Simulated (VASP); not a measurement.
Runs of VASP 6.6.1 on ScSi2. Symmetry: P6/mmm, No. 191, hexagonal system. The conventional cell has a = 3.660 Å, b = 3.660 Å, c = 3.870 Å, α = 90.00°, β = 90.00°, γ = 120.00°. Sc (site symmetry 6/mmm) is surrounded by 12 Si at 2.87 Å. Around Si (site symmetry -6m2) lie 3 Si at 2.11 Å. 

```csv
task,level,potentials or basis,cell,k mesh,cutoff (eV),smearing,optimiser,monkhorst-Pack mesh,other keys,mesh quality,gap on the mesh (eV),pressure (GPa)
single point,PBE,"VASP PAW PBE potentials, release 64 (Sc_sv_GW, Si_GW)",as given,4 × 4 × 4,450,gaussian 0.02 eV,-,-,-,coarse,none,25.6
single point,PBE,"VASP PAW PBE potentials, release 64 (Sc_sv, Si)",as given,8 × 8 × 7,520,gaussian 0.1 eV,-,-,-,not flagged,none,25.2
relaxation of cell and atoms,BLYP,"VASP PAW PBE potentials, release 64 (Sc_sv, Si)",relaxed,8 × 8 × 7,600,fermi-dirac 0.05 eV,LBFGS,-,-,not flagged,none,0.0
electron localisation function,revTPSS+D3,"VASP PAW PBE potentials, release 64 (Sc_sv, Si)",cell strained at random at fixed volume,8 × 8 × 7,520,fermi-dirac 0.02 eV,-,yes,shifted = yes,not flagged,-,16.7
single point,PBEsol,"VASP PAW PBE potentials, release 64 (Sc_sv, Si)",as given,8 × 8 × 7,520,gaussian 0.02 eV,-,-,-,not flagged,none,22.0
single point,PBE,"VASP PAW PBE potentials, release 64 (Sc_sv, Si)",as given,8 × 8 × 7,520,fermi-dirac 0.05 eV,-,-,-,not flagged,none,25.2
single point,PBE,"VASP PAW PBE potentials, release 64 (Sc_sv_GW, Si_GW)",as given,4 × 4 × 3,450,gaussian 0.02 eV,-,-,-,coarse,none,25.3
core levels,PBEsol+D3(BJ),"VASP PAW PBE potentials, release 54 (Sc_sv, Si)",volume scaled by 1.04,8 × 8 × 7,520,fermi-dirac 0.05 eV,-,-,-,not flagged,none,(a)
```

Alike in all rows: no spin polarisation.

Task: Fill in the values left out.

Result: (a) 10.3.

Caveats: some runs use coarse meshes; so large a pressure means that the cell lies far from this level's equilibrium, or that cutoff or potentials fall short (some runs); the PAW data sets were made with another functional, which shifts forces and pressure a little (some runs); the cutoff is under 1.25 times the usual one of these potentials, so pressure, stress and relaxed cells hold a basis-set (Pulay) error (some runs); pairwise dispersion overbinds metals, which lowers pressure and volume (some runs); the potentials were made for another functional, which shifts forces and pressure (some runs).

A gap of «none» marks a metal or a gap under the smearing width.

Time and hardware: 8 timed runs behind this (inputs of 3 atoms) needed 8.6 s to 9.4 min of wall time each (median 17 s), on one MPI rank of various Intel Xeon processors. Of these: PBE single point (4 runs), 8.6 to 17 s each; PBEsol single point, 27 s; BLYP cell relaxation, 9.4 min. The times give a sense of scale, and aren't a controlled comparison. The hosts were shared with other jobs, which can slow a run.
